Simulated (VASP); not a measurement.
# LiCd (Fd-3m) in VASP: single point with r2SCAN

Aim: the single point of LiCd with r2SCAN.

Everything below comes from runs of VASP 6.6.1. Logs are shortened: lines on timing, memory, paths and dates and some standing lists are left out, and cuts for length are marked.

### Step 1. The structure

It takes space group Fd-3m (No. 227, cubic). Conventional cell: a = 6.665 Å, b = 6.665 Å, c = 6.665 Å, α = 90.00°, β = 90.00°, γ = 90.00°. Li (site symmetry -43m) is surrounded by 4 Li at 2.89 Å and 4 Cd at 2.89 Å. Cd (site symmetry -43m) is surrounded by 4 Li at 2.89 Å and 4 Cd at 2.89 Å.

The cell comes from a database or a generator and needn't be the stable form of this composition.

### Step 2. Single point, r2SCAN

Input file POSCAR:

```
LiCd
1.0
    0.0000000000      3.3324200000      3.3324200000
    3.3324200000      0.0000000000      3.3324200000
    3.3324200000      3.3324200000      0.0000000000
Li Cd
2 2
Direct
    0.2500000000      0.2500000000      0.2500000000
    0.0000000000      0.0000000000      0.0000000000
    0.7500000000      0.7500000000      0.7500000000
    0.5000000000      0.5000000000      0.5000000000
```

Input file INCAR.step1:

```
SYSTEM = LiCd
PREC = Accurate
ENCUT = 520
ISMEAR = 0
SIGMA = 0.1
LREAL = .FALSE.
LASPH = .TRUE.
NELM = 100
NBANDS = 23
GGA = PE
ALGO = Normal
EDIFF = 1E-4
LWAVE = .TRUE.
LCHARG = .FALSE.
```

Input file INCAR.step2:

```
SYSTEM = LiCd
PREC = Accurate
ENCUT = 520
EDIFF = 1E-7
ISMEAR = 0
SIGMA = 0.1
LREAL = .FALSE.
LASPH = .TRUE.
NELM = 100
ALGO = Normal
ISIF = 2
LWAVE = .FALSE.
LCHARG = .FALSE.
METAGGA = R2SCAN
LMIXTAU = .TRUE.
NBANDS = 23
ISTART = 1
```

Input file KPOINTS:

```
regular mesh
0
G
  12 12 12
  0 0 0
```

Potentials or basis: VASP PAW PBE potentials, release 64 (Li_sv, Cd).

The run is started by

```
cat potpaw_PBE.64/Li_sv/POTCAR potpaw_PBE.64/Cd/POTCAR > POTCAR
cp INCAR.step1 INCAR
mpirun -np 1 vasp_std > vasp.out
cp INCAR.step2 INCAR
mpirun -np 1 vasp_std > vasp.out
```

OUTCAR:

```text
SYSTEM = LiCd
   PREC = Accurate
   ENCUT = 520
   EDIFF = 1E-7
   ISMEAR = 0
   LREAL = .FALSE.
   LASPH = .TRUE.
   NELM = 100
   ISIF = 2
   METAGGA = R2SCAN
   ISTART = 1

 ion  position               nearest neighbor table
   1  0.250  0.250  0.250-   4 2.89   4 2.89   4 2.89   4 2.89
   2  0.000  0.000  0.000-   3 2.89   3 2.89   3 2.89   3 2.89
   3  0.750  0.750  0.750-   4 2.89   4 2.89   4 2.89   2 2.89   4 2.89   2 2.89   2 2.89   2 2.89

   4  0.500  0.500  0.500-   1 2.89   1 2.89   1 2.89   1 2.89   3 2.89   3 2.89   3 2.89   3 2.89

  LATTYP: Found a face centered cubic cell.
 ALAT       =     6.6648400000

  Lattice vectors:

 A1 = (   0.0000000000,   3.3324200000,   3.3324200000)
 A2 = (   3.3324200000,   0.0000000000,   3.3324200000)
 A3 = (   3.3324200000,   3.3324200000,   0.0000000000)

Analysis of symmetry for initial positions (statically):
=====================================================================
 Subroutine PRICEL returns:
 Original cell was already a primitive cell.

 Routine SETGRP: Setting up the symmetry group for a
 face centered cubic supercell.

 Subroutine GETGRP returns: Found 48 space group operations
 (whereof 24 operations were pure point group operations)
 out of a pool of 48 trial point group operations.

The static configuration has the point symmetry T_d .
 The point group associated with its full space group is O_h .

Analysis of symmetry for dynamics (positions and initial velocities):
=====================================================================
 Subroutine PRICEL returns:
 Original cell was already a primitive cell.

 Routine SETGRP: Setting up the symmetry group for a
 face centered cubic supercell.

 Subroutine GETGRP returns: Found 48 space group operations
 (whereof 24 operations were pure point group operations)
 out of a pool of 48 trial point group operations.

The dynamic configuration has the point symmetry T_d .
 The point group associated with its full space group is O_h .

 Subroutine INISYM returns: Found 48 space group operations
 (whereof 24 operations are pure point group operations),
 and found     1 'primitive' translations

----------------------------------------------------------------------------------------

                                     Primitive cell

  volume of cell :      74.0132

  direct lattice vectors                    reciprocal lattice vectors
     0.000000000  3.332420000  3.332420000    -0.150041111  0.150041111  0.150041111
[... 91 lines left out ...]
   LREAL  =      F    real-space projection
   EDIFFG = 0.1E-05   stopping-criterion for IOM
   NSW    =      0    number of steps for IOM
   IBRION =     -1    ionic relax: 0-MD 1-quasi-New 2-CG
   NFREE  =      0    steps in history (QN), initial steepest desc. (CG)
   ISIF   =      2    stress and relaxation
   ISYM   =      2    0-nonsym 1-usesym 2-fastsym
   POTIM  = 0.5000    time-step for ionic-motion
   TEBEG  =    0.0;   TEEND  =   0.0 temperature during run
   PSTRESS=    0.0 pullay stress
   NELECT =      30.0000    total number of electrons
   NUPDOWN=      -1.0000    fix difference up-down
   EMIN   =  10.00;   EMAX   =-10.00  energy-range for DOS
   EFERMI =   0.00;   METHOD = LEGACY
   ISMEAR =     0;   SIGMA  =   0.10  broadening in eV -4-tet -1-fermi 0-gaus
   EFERMI_NEDOS =   21; number of points for ismear=-14 and -15
   IALGO  =     38    algorithm
   IMIX   =      4    mixing-type and parameters
     AMIX     =   0.40;   BMIX     =  1.00
     AMIX_MAG =   1.60;   BMIX_MAG =  1.00
  volume/ion in A,a.u.               =      18.50       124.87
  Fermi-wavevector in a.u.,A,eV,Ry     =   1.211562  2.289520 19.971742  1.467882
  Thomas-Fermi vector in A             =   2.347073
   LORBIT       =      0    0 simple, 1 ext, 2 COOP (PROOUT), +10 PAW based schemes
   METAGGA = R2SCAN    functional components
   LHFCALC =     F    Hartree Fock is set to
   AEXX    =    0.0000 exact exchange contribution
   IVDW    =     0    specifies the selected vdW correction
   LEPSILON=     F    determine dielectric tensor
   LRPA    =     F    only Hartree local field effects (RPA)
 non-spin polarized calculation
 Gauss-broadening in eV      SIGMA  =   0.10
  energy-cutoff  :      520.00
  volume of cell :       74.01
 maximum number of plane-waves:      2012
   NGX = 17   NGY = 17   NGZ = 17

 number of electron      30.0000026 magnetization

 Free energy of the ion-electron system (eV)
  ---------------------------------------------------
  ext. energy  EPLUGINS =         0.00000000
  ---------------------------------------------------
  free energy    TOTEN  =       -46.07021333 eV

  energy without entropy =      -46.06193461  energy(sigma->0) =      -46.06607397

 E-fermi :   2.0925     XC(G=0): -10.3499

 val. band max:        2.0870588406   @ k =  -0.1667   0.0833   0.0000
 cond. band min:       2.1116315099   @ k =  -0.3333   0.3333   0.0000
 fundamental gap:      0.0245726693
 Fermi energy:         2.0924808891

 k-point     1 :       0.0000    0.0000    0.0000
  band No.  band energies     occupation
      1     -46.0568      2.00000
      2     -46.0336      2.00000
      3      -7.3603      2.00000
      4      -7.3603      2.00000
      5      -7.3603      2.00000
      6      -7.3343      2.00000
[... 613 lines left out ...]
     22      10.2980      0.00000
     23      11.9007      0.00000

 [... further k-points ...]

------------------------ aborting loop because EDIFF is reached ----------------------------------------

  FORCE on cell =-STRESS in cart. coord.  units (eV):
  Direction    XX          YY          ZZ          XY          YZ          ZX
  --------------------------------------------------------------------------------------
  -------------------------------------------------------------------------------------
  Total        0.0271348      0.0271348      0.0271348      0.0000000     -0.0000000      0.0000000
  in kB        0.5873912      0.5873912      0.5873912      0.0000000     -0.0000000      0.0000000
  external PRESSURE =       0.5873912 kB  Pullay stress =       0.0000000 kB

 VOLUME and BASIS-vectors are now :
 -----------------------------------------------------------------------------
  energy-cutoff  :      520.00
  volume of cell :       74.01
      direct lattice vectors                 reciprocal lattice vectors
     0.000000000  3.332420000  3.332420000    -0.150041111  0.150041111  0.150041111
     3.332420000  0.000000000  3.332420000     0.150041111 -0.150041111  0.150041111
     3.332420000  3.332420000  0.000000000     0.150041111  0.150041111 -0.150041111

 POSITION                                       TOTAL-FORCE (eV/Angst)
 -----------------------------------------------------------------------------------
      1.66621      1.66621      1.66621        -0.000000     -0.000000      0.000000
      0.00000      0.00000      0.00000        -0.000000     -0.000000      0.000000
      4.99863      4.99863      4.99863         0.000000      0.000000      0.000000
      3.33242      3.33242      3.33242         0.000000     -0.000000     -0.000000
 -----------------------------------------------------------------------------------
    total drift:                                0.000000      0.000000      0.000000

  FREE ENERGIE OF THE ION-ELECTRON SYSTEM (eV)
  ---------------------------------------------------
  free  energy   TOTEN  =       -46.0702133275 eV

  energy  without entropy=      -46.0619346140  energy(sigma->0) =      -46.06607397
```

OUTCAR.step1:

```text
SYSTEM = LiCd
   PREC = Accurate
   ENCUT = 520
   ISMEAR = 0
   LREAL = .FALSE.
   LASPH = .TRUE.
   NELM = 100
[... 855 lines left out ...]
      0.00000      0.00000      0.00000         0.000000      0.000000      0.000000
      4.99863      4.99863      4.99863         0.000000      0.000000      0.000000
      3.33242      3.33242      3.33242        -0.000000     -0.000000     -0.000000
 -----------------------------------------------------------------------------------
    total drift:                                0.000000      0.000000      0.000000

  FREE ENERGIE OF THE ION-ELECTRON SYSTEM (eV)
  ---------------------------------------------------
  free  energy   TOTEN  =        -6.3437591213 eV

  energy  without entropy=       -6.3349928043  energy(sigma->0) =       -6.33937596
```

OSZICAR.step1:

```text
N       E                     dE             d eps       ncg     rms          rms(c)
DAV:   1     0.205921140243E+03    0.20592E+03   -0.14027E+04  3312   0.132E+03
DAV:   2     0.367460452987E+01   -0.20225E+03   -0.19380E+03  3627   0.341E+02
DAV:   3    -0.656648811494E+01   -0.10241E+02   -0.10116E+02  5879   0.665E+01
DAV:   4    -0.685096848668E+01   -0.28448E+00   -0.28381E+00  3722   0.871E+00
DAV:   5    -0.685594164436E+01   -0.49732E-02   -0.49728E-02  4752   0.102E+00    0.367E+00
DAV:   6    -0.638247089333E+01    0.47347E+00   -0.11606E+00  3998   0.103E+01    0.318E+00
DAV:   7    -0.635159648854E+01    0.30874E-01   -0.73198E-02  4112   0.159E+00    0.179E+00
DAV:   8    -0.634358986927E+01    0.80066E-02   -0.12105E-02  4197   0.961E-01    0.126E-01
DAV:   9    -0.634376104700E+01   -0.17118E-03   -0.13817E-03  4143   0.216E-01    0.592E-02
DAV:  10    -0.634375912133E+01    0.19257E-05   -0.10136E-04  2856   0.717E-02
   1 F= -.63437591E+01 E0= -.63393760E+01  d E =-.876632E-02
```

Run time: 6.2 min. Hardware: 1 thread of Intel Xeon Platinum 8559C (Emerald Rapids), shared host; peak memory 0.28 GiB.

What came out:

```yaml
Free_energy: -46.0702 eV
Band_gap_on_the_k_mesh: none (metal or under the smearing width)
```

Caveat: the cutoff is under 1.25 times the usual one of these potentials, so pressure, stress and relaxed cells hold a basis-set (Pulay) error; the PAW data sets were made with another functional, which shifts forces and pressure a little.
